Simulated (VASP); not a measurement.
# A few sheets of TaSeS: what the settings do to the work function

How far does the level below the vacuum of a few sheets of TaSeS depend on the numerical settings, and how far on the functional?

Program: VASP 6.6.1. Level of theory: PBEsol; plane waves and PAW (S, Ta, Se), in the first sound run; inputs show where later runs differ. Results are calculated unless marked as measured.

### 1. The starting structure

The cell holds 6 atoms: 2 S, 2 Ta and 2 Se. Its edges and angles: a = 3.433 Å, b = 3.433 Å, c = 24.610 Å, α = 90.0°, β = 90.0°, γ = 120.0°. It derives from TaSeS. a few sheets cut from a layered arrangement of the crystal. Vacuum lies along c.

As a file:

```cif
data_structure
_symmetry_space_group_name_H-M 'P 1'
_symmetry_Int_Tables_number 1
_cell_length_a 3.4333
_cell_length_b 3.4333
_cell_length_c 24.6101
_cell_angle_alpha 90.000
_cell_angle_beta 90.000
_cell_angle_gamma 120.000
_cell_volume 251.23
loop_
_atom_site_label
_atom_site_type_symbol
_atom_site_fract_x
_atom_site_fract_y
_atom_site_fract_z
_atom_site_occupancy
S1 S 0.33333 0.66667 0.69525 1
S2 S 0.33333 0.66667 0.43519 1
Ta3 Ta 0.00000 0.00000 0.63416 1
Ta4 Ta 0.00000 0.00000 0.37411 1
Se5 Se 0.66667 0.33333 0.56481 1
Se6 Se 0.66667 0.33333 0.30475 1
```

### 2. The base run

The base run sets the number that all others are held against.

File INCAR:

```
SYSTEM = TaSeS
PREC = Normal
ENCUT = 350
EDIFF = 1E-06
NELM = 120
ISMEAR = 0
SIGMA = 0.05
LREAL = .FALSE.
ALGO = Normal
GGA = PS
NBANDS = 23
LORBIT = 11
LWAVE = .FALSE.
LCHARG = .FALSE.
KPAR = 4
IDIPOL = 3
LDIPOL = .TRUE.
DIPOL = 0.5 0.5 0.501
LVHAR = .TRUE.
LVACPOTAV = .TRUE.
NEDOS = 1500
```

File POSCAR:

```
TaSeS
1.0
    3.4333277680      0.0000000000      0.0000000000
   -1.7166638840      2.9733490670      0.0000000000
    0.0000000000      0.0000000000     24.6100817206
S Ta Se
2 2 2
Direct
    0.3333333330      0.6666666670      0.6952468470
    0.3333333330      0.6666666670      0.4351928550
    0.0000000000      0.0000000000      0.6341606840
    0.0000000000      0.0000000000      0.3741066920
    0.6666666670      0.3333333330      0.5648071450
    0.6666666670      0.3333333330      0.3047531530
```

File KPOINTS:

```
Automatic mesh
0
Gamma
9 9 1
0 0 0
```

Potentials, in the order of the species: S, Ta and Se (PBE family, release 64).

Run with:

```
$ mpirun -np 4 vasp_std
```

Log:

```text
[banner, memory and clock lines left out]
running    4 mpi-ranks, on    1 nodes
 distrk:  each k-point on    1 cores,    4 groups
 distr:  one band on    1 cores,    1 groups

 POSCAR found type information on POSCAR S TaSe
 POSCAR found :  3 types and       6 ions
|                                                                             |
|               ----> ADVICE to this user running VASP <----                  |
|                                                                             |
|     You enforced a specific xc type in the INCAR file but a different       |
|     [... a line on the potential file left out ...]
|     I HOPE YOU KNOW WHAT YOU ARE DOING!                                     |
|                                                                             |

 LDA part: xc-table for (Slater+PW92), standard interpolation
 POSCAR, INCAR and KPOINTS ok, starting setup
 FFT: planning ... GRIDC
 FFT: planning ... GRID_SOFT
 FFT: planning ... GRID
 WAVECAR not read
 entering main loop
       N       E                     dE             d eps       ncg     rms          rms(c)
DAV:   1     0.186572457976E+03    0.18657E+03   -0.10316E+04   552   0.848E+02
DAV:   2    -0.278736930319E+02   -0.21445E+03   -0.20871E+03   852   0.189E+02
DAV:   3    -0.494674849716E+02   -0.21594E+02   -0.21315E+02   699   0.692E+01
DAV:   4    -0.500597214257E+02   -0.59224E+00   -0.58967E+00   746   0.130E+01
DAV:   5    -0.500792176589E+02   -0.19496E-01   -0.19487E-01   765   0.230E+00    0.238E+01
DAV:   6    -0.475595733557E+02    0.25196E+01   -0.95929E+00   650   0.125E+01    0.122E+01
DAV:   7    -0.474767190764E+02    0.82854E-01   -0.39920E+00   752   0.864E+00    0.372E+00
DAV:   8    -0.521942136451E+02   -0.47175E+01   -0.48823E+01   880   0.181E+01    0.786E+00
DAV:   9    -0.471619909373E+02    0.50322E+01   -0.16495E+01   914   0.132E+01    0.131E+00
DAV:  10    -0.471552401435E+02    0.67508E-02   -0.77975E-01   739   0.362E+00    0.681E-01
DAV:  11    -0.471535405012E+02    0.16996E-02   -0.65269E-02   739   0.125E+00    0.332E-01
DAV:  12    -0.471526721818E+02    0.86832E-03   -0.10347E-02   826   0.475E-01    0.208E-01
DAV:  13    -0.471521658966E+02    0.50629E-03   -0.17987E-03   720   0.218E-01    0.846E-02
DAV:  14    -0.471520489869E+02    0.11691E-03   -0.82387E-04   786   0.151E-01    0.596E-02
DAV:  15    -0.471520320907E+02    0.16896E-04   -0.42645E-04   720   0.831E-02    0.489E-02
DAV:  16    -0.471520087690E+02    0.23322E-04   -0.14512E-04   746   0.523E-02    0.242E-02
DAV:  17    -0.471520564487E+02   -0.47680E-04   -0.13004E-04   728   0.469E-02    0.189E-02
DAV:  18    -0.471521006208E+02   -0.44172E-04   -0.21459E-05   747   0.227E-02    0.118E-02
DAV:  19    -0.471521409581E+02   -0.40337E-04   -0.11163E-05   720   0.145E-02    0.102E-02
DAV:  20    -0.471521707692E+02   -0.29811E-04   -0.13658E-05   699   0.134E-02    0.753E-03
DAV:  21    -0.471522057508E+02   -0.34982E-04   -0.80863E-06   744   0.139E-02    0.390E-03
DAV:  22    -0.471522067866E+02   -0.10358E-05   -0.56003E-06   665   0.845E-03    0.341E-03
DAV:  23    -0.471522222842E+02   -0.15498E-04   -0.13083E-06   560   0.443E-03    0.195E-03
DAV:  24    -0.471522473369E+02   -0.25053E-04   -0.14299E-06   560   0.543E-03    0.251E-03
DAV:  25    -0.471522547204E+02   -0.73835E-05   -0.32922E-07   528   0.308E-03    0.205E-03
DAV:  26    -0.471522620535E+02   -0.73332E-05   -0.48917E-07   544   0.264E-03    0.927E-04
DAV:  27    -0.471522658838E+02   -0.38302E-05   -0.14668E-07   528   0.148E-03    0.690E-04
DAV:  28    -0.471522680816E+02   -0.21978E-05   -0.11707E-07   536   0.106E-03    0.438E-04
DAV:  29    -0.471522685345E+02   -0.45294E-06   -0.31208E-08   528   0.615E-04
|                                                                             |
|           W    W    AA    RRRRR   N    N  II  N    N   GGGG   !!!           |
|           W    W   A  A   R    R  NN   N  II  NN   N  G    G  !!!           |
|           W    W  A    A  R    R  N N  N  II  N N  N  G       !!!           |
|           W WW W  AAAAAA  RRRRR   N  N N  II  N  N N  G  GGG   !            |
|           WW  WW  A    A  R   R   N   NN  II  N   NN  G    G                |
|           W    W  A    A  R    R  N    N  II  N    N   GGGG   !!!           |
|                                                                             |
|     Did not find any points to average over, which means that no vacuum     |
|     field-free region was found. Please increase the size of  your cell     |
|     in the dimension of the dipole correction to obtain accurate            |
|     workfunction values.                                                    |
|                                                                             |

   1 F= -.47152269E+02 E0= -.47150104E+02  d E =-.432839E-02
```

It took 13 s on 4 MPI ranks of Intel Xeon Platinum 8259CL at 2.50GHz (Skylake/Cascade Lake), shared host; peak memory 0.77 GiB.

The logs omit lines about the potential files and the build; timing stands in the text.

OUTCAR, selected parts (step 2):

```text
ion  position               nearest neighbor table
   1  0.333  0.667  0.695-   3 2.49   3 2.49   3 2.49
   2  0.333  0.667  0.435-   4 2.49   4 2.49   4 2.49
   3  0.000  0.000  0.634-   1 2.49   1 2.49   1 2.49   5 2.62   5 2.62   5 2.62
   4  0.000  0.000  0.374-   2 2.49   2 2.49   2 2.49   6 2.62   6 2.62   6 2.62
   5  0.667  0.333  0.565-   3 2.62   3 2.62   3 2.62
   6  0.667  0.333  0.305-   4 2.62   4 2.62   4 2.62

  LATTYP: Found a hexagonal cell.
 ALAT       =     3.4333277680
 C/A-ratio  =     7.1679965863

 Subroutine GETGRP returns: Found  6 space group operations
 (whereof  6 operations were pure point group operations)

The static configuration has the point symmetry C_3v.

 Found     12 irreducible k-points:

   k-points           NKPTS =     12   k-points in BZ     NKDIM =     12   number of bands    NBANDS=     23

   dimension x,y,z NGX =    16 NGY =   16 NGZ =  120
   dimension x,y,z NGXF=    32 NGYF=   32 NGZF=  240

   ENCUT  =  350.0 eV  25.72 Ry    5.07 a.u.   5.24  5.24 37.54*2*pi/ulx,y,z

   NELECT =      34.0000    total number of electrons

 k-points in reciprocal lattice and weights: Automatic mesh
   0.00000000  0.00000000  0.00000000       0.012
   0.11111111  0.00000000  0.00000000       0.074
   0.22222222  0.00000000  0.00000000       0.074
   0.33333333  0.00000000  0.00000000       0.074
   0.44444444  0.00000000  0.00000000       0.074
   0.11111111  0.11111111  0.00000000       0.074
   0.22222222  0.11111111  0.00000000       0.148
   0.33333333  0.11111111  0.00000000       0.148
   0.44444444  0.11111111  0.00000000       0.074
   0.22222222  0.22222222  0.00000000       0.074
   0.33333333  0.22222222  0.00000000       0.148
   0.33333333  0.33333333  0.00000000       0.025

 dipolmoment           0.000000      0.000000      0.020041 electrons x Angstroem

 average (electrostatic) potential at core
       1 -91.8436       2 -91.9087       3 -42.3524       4 -42.3391       5 -58.3223
       6 -58.2932

 E-fermi :  -0.0975

 k-point     1 :       0.0000    0.0000    0.0000
  band No.  band energies     occupation
    ...
     12      -2.0707      2.00000
     13      -0.2976      2.00000
     14      -0.2976      2.00000
     15      -0.2456      1.99997
     16      -0.2456      1.99997
     17       0.1194      0.00000
     18       0.1194      0.00000
     19       0.1267      0.00000
     20       0.1276      0.00000
     21       0.1276      0.00000
    ...

 k-point     2 :       0.1111    0.0000    0.0000
  band No.  band energies     occupation
    ...
     12      -1.8660      2.00000
     13      -1.6364      2.00000
     14      -1.5718      2.00000
     15      -0.9877      2.00000
     16      -0.9391      2.00000
     17       0.0053      0.00364
     18       0.1262      0.00000
     19       0.7367      0.00000
     20       0.8258      0.00000
     21       0.8425      0.00000
    ...

 k-point     3 :       0.2222    0.0000    0.0000
  band No.  band energies     occupation
    ...
     14      -1.7757      2.00000
     15      -1.5492      2.00000
     16      -1.4938      2.00000
     17      -0.4351      2.00000
     18      -0.3289      2.00000
     19       1.1634      0.00000
     20       1.4373      0.00000
     21       1.4807      0.00000
     22       1.5761      0.00000
     23       3.0777      0.00000

  Total       -3.8653355     -3.8653355     -3.5246280      0.0000000      0.0000000     -0.0000000
  in kB      -24.6503763    -24.6503763    -22.4775852      0.0000000      0.0000000     -0.0000000
  external PRESSURE =     -23.9261126 kB  Pullay stress =       0.0000000 kB

  energy-cutoff  :      350.00
  volume of cell :      251.23
      direct lattice vectors                 reciprocal lattice vectors
     3.433327768  0.000000000  0.000000000     0.291262608  0.168160545  0.000000000
    -1.716663884  2.973349067  0.000000000     0.000000000  0.336321090  0.000000000
     0.000000000  0.000000000 24.610081721     0.000000000  0.000000000  0.040633754

 POSITION                                       TOTAL-FORCE (eV/Angst)
 -----------------------------------------------------------------------------------
     -0.00000      1.98223     17.11008         0.000000      0.000000     -0.532959
     -0.00000      1.98223     10.71013        -0.000000     -0.000000     -0.471000
      0.00000      0.00000     15.60675         0.000000      0.000000      0.041887
      0.00000      0.00000      9.20680         0.000000      0.000000      0.052609
      1.71666      0.99112     13.89995        -0.000000      0.000000      0.432344
      1.71666      0.99112      7.50000         0.000000      0.000000      0.477120
 -----------------------------------------------------------------------------------
    total drift:                               -0.000007     -0.000029      0.000002

  FREE ENERGIE OF THE ION-ELECTRON SYSTEM (eV)
  ---------------------------------------------------
  free  energy   TOTEN  =       -47.1522685345 eV

  energy  without entropy=      -47.1479401447  energy(sigma->0) =      -47.15010434

 vacuum level on the upper side and lower side of the slab         5.093         4.738

 total charge
# of ion       s       p       d       tot
------------------------------------------
    1        1.346   2.346   0.000   3.692
    2        1.345   2.343   0.000   3.689
    3        0.550   0.760   3.204   4.514
    4        0.549   0.758   3.210   4.517
    5        1.477   2.333   0.052   3.862
    6        1.475   2.343   0.051   3.869
--------------------------------------------------
tot          6.743  10.883   6.517  24.144

[... 3 further parts left out ...]
```

The PAW data sets were made with PBE, which is usual practice but a small mismatch for other functionals. The data set Ta keeps the semicore shell frozen, which is cheaper and a little less accurate.

Numbers from this step:

| Quantity | Value |
| --- | --- |
| electronic cycles | 29 |
| electrons | 34 |
| free energy (TOTEN) | -47.15 eV |
| energy at zero smearing | -47.15 eV |
| Fermi energy | -0.0975 eV |
| metallic | yes |
| dipole moment | 0, 0, 0.02004 e·Å |
| vacuum levels | 5.093, 4.738 eV |
| work functions of the upper and lower face | 5.191, 4.836 eV |
| highest filled level below the vacuum | 5.191 eV |

The planar average of the electrostatic potential oscillates, so the rows of the table below give means over windows of 1 Å about each position, cut where the curve ends. Its maxima inside the range that stand out by 2 % of the span (Å: eV): 8.4: -4.51, 9.9: -5.66, 12.2: 4.46, 14.8: -4.55, 16.3: -5.57. Its minima: 7.7: -9.24, 9.2: -8.18, 10.7: -12.2, 14.0: -9.25, 15.6: -8.17, 17.0: -12.2.

Zero at the Fermi level. Planar average of the electrostatic potential against height; means over each step:

| height (Å) | planar average of the electrostatic potential (eV) |
| --- | --- |
| 0 | 4.89 |
| 1 | 4.84 |
| 2 | 4.84 |
| 3 | 4.84 |
| 4 | 4.83 |
| 5 | 4.80 |
| 6 | 4.07 |
| 7 | -4.44 |
| 8 | -7.23 |
| 9 | -7.14 |
| 10 | -7.50 |
| 11 | -7.33 |
| 12 | 3.84 |
| 13 | 0.315 |
| 14 | -8.49 |
| 15 | -6.06 |
| 16 | -6.96 |
| 17 | -10.1 |
| 18 | 1.28 |
| 19 | 5.04 |
| 20 | 5.18 |
| 21 | 5.19 |
| 22 | 5.19 |
| 23 | 5.19 |
| 24 | 5.18 |

Density of states in the PAW spheres, an atom over height of the layer and energy from the Fermi level.

Values in states/eV, 22 rows by 6 columns, each cell a mean:
```
0.09 0.78 0.07 0.08 0.78 0.07
0.18 1.08 0.17 0.20 1.12 0.18
0.11 0.55 0.09 0.09 0.51 0.09
0.11 0.45 0.10 0.12 0.46 0.09
0.08 0.20 0.05 0.08 0.20 0.06
0.64 0.45 0.31 0.66 0.43 0.33
0.38 0.25 0.24 0.38 0.25 0.24
0.87 0.68 0.48 0.90 0.72 0.51
0.66 0.53 0.43 0.59 0.47 0.43
0.39 0.76 0.48 0.39 0.83 0.52
0.68 1.52 1.03 0.70 1.58 1.06
0.49 1.10 0.75 0.53 1.08 0.66
0.38 0.65 0.35 0.24 0.59 0.40
0.50 0.78 0.50 0.49 0.88 0.63
0.38 0.73 0.49 0.39 0.65 0.38
0.19 0.50 0.33 0.24 0.52 0.29
0.20 0.47 0.28 0.22 0.44 0.23
0.13 0.30 0.16 0.14 0.29 0.13
0.00 0.00 0.00 0.00 0.00 0.00
0.00 0.00 0.00 0.00 0.00 0.00
0.00 0.00 0.00 0.00 0.00 0.00
0.00 0.00 0.00 0.00 0.00 0.00
```
Columns: height of the layer (Å) from 7.5 to 17.1 (not evenly spaced); rows upwards: energy from the Fermi level (eV) from -7.9 to 0.5.

Force by atom:

| atom | x (eV/Å) | y (eV/Å) | z (eV/Å) | size |
| --- | --- | --- | --- | --- |
| S1 | 0.000 | 0.000 | -0.533 | 0.533 |
| S2 | 0.000 | 0.000 | -0.471 | 0.471 |
| Ta3 | 0.000 | 0.000 | 0.042 | 0.042 |
| Ta4 | 0.000 | 0.000 | 0.053 | 0.053 |
| Se5 | 0.000 | 0.000 | 0.432 | 0.432 |
| Se6 | 0.000 | 0.000 | 0.477 | 0.477 |

The highest filled level lies 5.19 eV below the vacuum at the upper face.

The map of layer states is cut here 0.5 eV above the Fermi level, so it leaves out the states above that.

VASP counts the dipole in electrons times Å, so a positive number points the physical dipole along −c.

(Part 1 of 5 ends here.)

[Lines on the potential files, build, host, timing and source positions are cut from VASP's logs without a mark.]

[Logs are printed without paths, hosts, clocks, repeated set-up lines and the standing remarks that a program may print on its own settings, such as how far it seeks lower states.]

[Hosts, paths, dates, database ids (printed as entryN), source tags and the programs' standing remarks are cut or masked in the printed files.]

[Runs that stopped without an error message from VASP are left out.]

[In band tables of VASP the shares of atoms and orbitals are scaled to a sum of 1 inside the atoms' spheres.]
